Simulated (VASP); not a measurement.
# WCl6: molecular dynamics

What do the atoms of WCl6 do when heated? The start is a cell from a database of measured crystal structures.

Method: PBEsol, no spin polarisation; plane waves and PAW (W, Cl), in VASP 6.6.1.

Report form: the programs' logs are mostly left out.

The database entry behind the starting cell is an old determination (1943), so it need not match the best structure at ambient conditions.

## (1) Set-up

It takes space group R-3 (No. 148, trigonal). Conventional cell: a = 6.088 Å, b = 6.088 Å, c = 16.680 Å, α = 90.00°, β = 90.00°, γ = 120.00°. Nearest to W lie 6 Cl at 2.24 Å. Cl has 1 W at 2.24 Å nearest. Farther neighbours and most contacts between anions are not listed.

## (2) Relax the host

The later steps need the crystal at this functional's own lattice; a raised cutoff keeps the stress reliable while the cell changes.

INCAR

```
SYSTEM = WCl6
PREC = Accurate
ENCUT = 350
EDIFF = 1E-06
NELM = 120
ISMEAR = 0
SIGMA = 0.1
LREAL = .FALSE.
ALGO = Normal
GGA = PS
NBANDS = 31
LASPH = .TRUE.
LORBIT = 11
LWAVE = .FALSE.
LCHARG = .FALSE.
KPAR = 4
IBRION = 2
NSW = 40
ISIF = 3
EDIFFG = -0.02
POTIM = 0.4
```

POSCAR

```
WCl6
1.0
    3.0440000000      1.7574542194      5.5600000000
   -3.0440000000      1.7574542194      5.5600000000
    0.0000000000     -3.5149084388      5.5600000000
W Cl
1 6
Direct
    0.0000000000      0.0000000000      0.0000000000
    0.9200000000      0.2150000000      0.6250000000
    0.2150000000      0.6250000000      0.9200000000
    0.6250000000      0.9200000000      0.2150000000
    0.0800000000      0.7850000000      0.3750000000
    0.7850000000      0.3750000000      0.0800000000
    0.3750000000      0.0800000000      0.7850000000
```

KPOINTS

```
Automatic mesh
0
Gamma
4 4 4
0 0 0
```

Potentials, in the order of the species: W and Cl (PBE family, release 64).

On the command line:

```sh
$ mpirun -np 4 vasp_std
```

Wall time 59 s (4 MPI ranks of Intel Xeon Platinum 8488C (Sapphire Rapids), shared host); peak memory 0.99 GiB.

This run has no spin polarisation, although W can carry a moment. The gap is read on the k-mesh alone, so it is an upper bound where the band edges lie off the mesh. The PAW data sets were made with PBE, which is usual practice but a small mismatch for other functionals. The data set W keeps the semicore shell frozen, which is cheaper and a little less accurate. The run keeps the 6 symmetry operations of its start, so it cannot find a distortion of lower symmetry.

Step by step:

```
step  energy less that of the first step (eV)  largest force (eV/Å)  pressure (GPa)  volume (Å³)
   1                                   0.0000                1.2290            4.90       178.47
   2                                   0.0411                1.1862           -4.74       195.07
   3                                  -0.1910                0.2283           -0.27       185.95
   4                                  -0.1910                0.2244           -0.18       185.80
   5                                  -0.2095                0.1284           -0.10       185.64
   6                                  -0.2168                0.0239            0.00       185.45
   7                                  -0.2168                0.0201            0.01       185.44
   8                                  -0.2170                0.0190            0.00       185.47
```

```
conventional cell, symmetrised  before   after  change
                         a (Å)   6.088   6.223  +2.2 %
                         b (Å)   6.088   6.223  +2.2 %
                         c (Å)  16.680  16.591  -0.5 %
              volume (Å³/atom)   25.50   26.50  +3.9 %
```

The atoms that moved most (Å, as changes of fractional coordinates times the final cell):

```
atom      dx      dy      dz  length
 Cl7   0.014   0.028  -0.007   0.032
 Cl4  -0.014  -0.028   0.007   0.032
 Cl5   0.017  -0.026  -0.007   0.032
 Cl2  -0.017   0.026   0.007   0.032
 Cl6  -0.031  -0.002  -0.007   0.032
 Cl3   0.031   0.002   0.007   0.032
```

Final coordinates:

```cif
data_structure
_symmetry_space_group_name_H-M 'P 1'
_symmetry_Int_Tables_number 1
_cell_length_a 6.5949
_cell_length_b 6.5949
_cell_length_c 6.5949
_cell_angle_alpha 56.301
_cell_angle_beta 56.301
_cell_angle_gamma 56.301
_cell_volume 185.47
loop_
_atom_site_label
_atom_site_type_symbol
_atom_site_fract_x
_atom_site_fract_y
_atom_site_fract_z
_atom_site_occupancy
W1 W 0.00000 0.00000 0.00000 1
Cl2 Cl 0.92010 0.22055 0.62060 1
Cl3 Cl 0.22055 0.62060 0.92010 1
Cl4 Cl 0.62060 0.92010 0.22055 1
Cl5 Cl 0.07990 0.77945 0.37940 1
Cl6 Cl 0.77945 0.37940 0.07990 1
Cl7 Cl 0.37940 0.07990 0.77945 1
```

Numbers from this step:

| Quantity | Value |
| --- | --- |
| electronic cycles | 65 |
| electrons | 48 |
| free energy (TOTEN) | -31.65 eV |
| Fermi energy | 0.1552 eV |
| metallic | no |
| gap on the k-mesh | 1.615 eV |
| least direct gap on the k-mesh | 1.648 eV |

The run ended after 8 ionic steps, 0.217 eV below its first step, once forces and stress met EDIFFG = -0.02.

## (3) Molecular dynamics

System of this step: WCl6. Symmetry: R-3, No. 148, trigonal system. Conventional cell: a = 6.223 Å, b = 6.223 Å, c = 16.591 Å, α = 90.00°, β = 90.00°, γ = 120.00°. Nearest to W lie 6 Cl at 2.29 Å. Nearest to Cl lie 1 W at 2.29 Å. Farther neighbours and most contacts between anions are not listed.

Few k-points, a looser threshold and, at fixed cell, a modest cutoff make many steps affordable, at some cost in the accuracy of forces and more in that of pressure. The electronic smearing is set to the highest ionic temperature of the stage, and to no less than 300 K.

INCAR

```
SYSTEM = WCl6
PREC = Normal
ENCUT = 230
EDIFF = 1E-04
NELM = 120
ISMEAR = -1
SIGMA = 0.0259
LREAL = Auto
ALGO = VeryFast
GGA = PS
LASPH = .TRUE.
LWAVE = .FALSE.
LCHARG = .FALSE.
NCORE = 4
IBRION = 0
NSW = 250
POTIM = 2
TEBEG = 100
TEEND = 100
ISYM = 0
ISIF = 2
NELMIN = 4
MAXMIX = 40
NBLOCK = 1
RANDOM_SEED = 563636 0 0
NWRITE = 1
MDALGO = 5
CSVR_PERIOD = 20
```

POSCAR

```
WCl6
1.0
   -6.2228592381     -3.5927694578      5.5303611498
    6.2228592395     -3.5927694554      5.5303611498
   -0.0000000013      7.1855389132      5.5303611498
W Cl
4 24
Direct
    0.0000000000      0.0000000000      0.0000000000
    0.5000000000      0.5000000000      0.0000000000
    0.5000000000      0.0000000000      0.5000000000
    0.0000000000      0.5000000000      0.5000000000
    0.4205725535      0.7703519602      0.5703248431
    0.9205725535      0.2703519602      0.5703248431
    0.9205725536      0.7703519602      0.0703248431
    0.4205725535      0.2703519602      0.0703248431
    0.7703519601      0.5703248431      0.4205725535
    0.2703519602      0.0703248431      0.4205725535
    0.2703519602      0.5703248431      0.9205725535
    0.7703519602      0.0703248431      0.9205725535
    0.5703248431      0.4205725536      0.7703519601
    0.0703248431      0.9205725536      0.7703519601
    0.0703248431      0.4205725536      0.2703519601
    0.5703248431      0.9205725536      0.2703519601
    0.5794274464      0.2296480399      0.4296751569
    0.0794274465      0.7296480399      0.4296751569
    0.0794274464      0.2296480399      0.9296751569
    0.5794274465      0.7296480399      0.9296751569
    0.2296480399      0.4296751569      0.5794274464
    0.7296480398      0.9296751569      0.5794274464
    0.7296480399      0.4296751569      0.0794274464
    0.2296480398      0.9296751569      0.0794274465
    0.4296751569      0.5794274464      0.2296480398
    0.9296751569      0.0794274465      0.2296480398
    0.9296751569      0.5794274465      0.7296480398
    0.4296751569      0.0794274465      0.7296480398
```

KPOINTS

```
Automatic mesh
0
Gamma
1 1 1
0 0 0
```

On the command line:

```sh
$ mpirun -np 4 vasp_gam
```

Run time: 7.3 min. Hardware: 4 MPI ranks; peak memory 0.55 GiB; 29 min of CPU time.

The trajectory, sampled:

```
time (fs)  T (K)  potential (meV/atom)
      2.0    103                   0.0
     36.0     93                   7.2
     68.0     74                  10.2
    102.0    102                   7.4
    134.0     85                  15.0
    168.0     93                  14.1
    202.0    121                  13.9
    234.0     97                  15.3
    268.0     67                  17.0
    300.0     84                  18.1
    334.0    132                  11.1
    368.0     96                  13.5
    400.0    111                  14.0
    434.0    116                   9.4
    466.0    101                  10.8
    500.0    101                  11.6
```

Mean square displacement at the end: W 0.028 Å², Cl 0.051 Å².

Positions (Å) and forces (eV/Å) at 500.0 fs:

```xyz
28
Lattice="-6.223 -3.593 5.530 6.223 -3.593 5.530 0.000 7.186 5.530" Properties=species:S:1:pos:R:3:forces:R:3 pbc="T T T"
W     0.029   -6.940   10.955    0.521   -0.279    0.190
W     0.048    3.444   11.050    0.422    0.451    0.159
W    -3.144    1.732    5.575   -0.145   -0.076   -0.436
W     3.055    1.722    5.564   -0.660    0.667    0.312
Cl    2.172   -0.159    9.872   -0.039   -0.001   -0.239
Cl   -4.195   -0.299    9.746   -0.126   -0.081    0.222
Cl   -0.921   -5.206    9.828    0.133   -0.160   -0.178
Cl   -0.904   -2.186    4.133    0.072   -0.039    0.134
Cl   -1.431   -1.747    9.651    0.266   -0.296    0.001
Cl   -1.278    1.819    4.262    0.068   -0.028   -0.227
Cl    2.020    3.478    9.882    0.021    0.268    0.030
Cl   -4.324    3.873    9.625   -0.206    0.072    0.073
Cl   -0.590    1.793    9.659   -0.459   -0.337   -0.120
Cl    5.377    2.181    9.636    0.109    0.232    0.193
Cl    1.992    0.069    4.439    0.155   -0.118   -0.159
Cl    2.091   -3.383    9.678    0.266    0.150    0.270
Cl   -2.106    0.085    6.752   -0.160   -0.046    0.152
Cl    4.042    0.244    6.967    0.243   -0.161   -0.139
Cl    1.056    5.886    6.798   -0.173   -0.231   -0.217
Cl    0.975    1.910   12.455    0.080   -0.195    0.091
Cl    1.252    1.786    7.024    0.099    0.115   -0.380
Cl    1.198   -1.909   12.388    0.059   -0.126    0.133
Cl   -1.857   -3.889    6.747   -0.237    0.043   -0.021
Cl    4.419   -3.394    6.737   -0.444   -0.152    0.240
Cl    0.833   -2.076    6.919   -0.069   -0.069   -0.339
Cl   -5.243   -1.851    6.878    0.087    0.314   -0.113
Cl   -2.269   -0.138   12.307    0.036   -0.014    0.048
Cl   -2.246    3.331    6.908    0.088    0.113    0.289
```

Numbers from this step:

| Item | Value |
| --- | --- |
| electronic cycles | 1020 |
| electrons | 192 |
| mean temperature over the second half | 97.69 K |
| mean potential energy over the second half | -4.458 eV/atom |

Second half of the stage. Table of pair distribution g(r) by r; read off at these points:

```
r (Å)  Cl-Cl   Cl-W   W-W
 0.04      0      0     0
 0.30      0      0     0
 0.64      0      0     0
 0.90      0      0     0
 1.16      0      0     0
 1.41      0      0     0
 1.76      0      0     0
 2.01      0      0     0
 2.27      0   30.7     0
 2.61      0      0     0
 2.87      0      0     0
 3.13   2.12      0     0
 3.21   5.20      0     0
 3.39   2.04      0     0
 3.64   2.87      0     0
 3.73   2.16      0     0
 3.99  0.828      0     0
 4.24  0.316  0.548     0
 4.59   1.30   1.65     0
 4.84   0.37   1.90     0
 5.01  0.966  0.571     0
 5.10  0.937  0.509     0
 5.36  0.424  0.695     0
 5.70  0.913   2.22     0
 5.96   1.31   1.21  3.56
```

Beyond half the shortest lattice vector, 4.5 Å, g(r) counts periodic images.

From every step, with the plain mean of all displacements taken off; figures from the saved frames alone differ a little. The mean square displacement by time:

```
time (fs)  W (Å²)  Cl (Å²)
       20  5.0e-4   0.0023
       40  0.0018    0.008
       60  0.0039   0.0153
       80  0.0066   0.0221
      100  0.0105   0.0298
      120  0.0168   0.0392
      140  0.0255   0.0479
      160  0.0349   0.0554
      180  0.0411   0.0637
      200  0.0447   0.0759
      220  0.0457   0.0889
      240  0.0454   0.0995
      260  0.0453    0.107
      280  0.0458    0.110
      300  0.0462    0.108
      320  0.0472      0.1
      340  0.0486   0.0901
      360  0.0502   0.0821
      380  0.0504   0.0755
      400  0.0487   0.0678
      420  0.0456   0.0610
      440  0.0417   0.0567
      460   0.038   0.0544
      480  0.0337   0.0525
```

## (4) Results

```
stage 1 (csvr, 100 to 100 K) : mean temperature over the second half 97.7 K
```

In words: Over the second half of the last stage the temperature averages 98 K, against a target of 100 K at its end. The stage lasts 498 fs, and over its second half the mean square displacements average 0.045 Å² for W and 0.079 Å² for Cl. In the last stage all atoms vibrate about fixed places. The run is short and the cell small, so averages carry sampling noise and a crystal can overheat past its melting point. Pair distances beyond half the cell's width count periodic images.

[Lines on the potential files, build, host, timing and source positions are cut from VASP's logs without a mark.]

[Logs are printed without paths, hosts, clocks, repeated set-up lines and the standing remarks that a program may print on its own settings, such as how far it seeks lower states.]

[Hosts, paths, dates, database ids (printed as entryN), source tags and the programs' standing remarks are cut or masked in the printed files.]

[Runs that stopped without an error message from VASP are left out.]
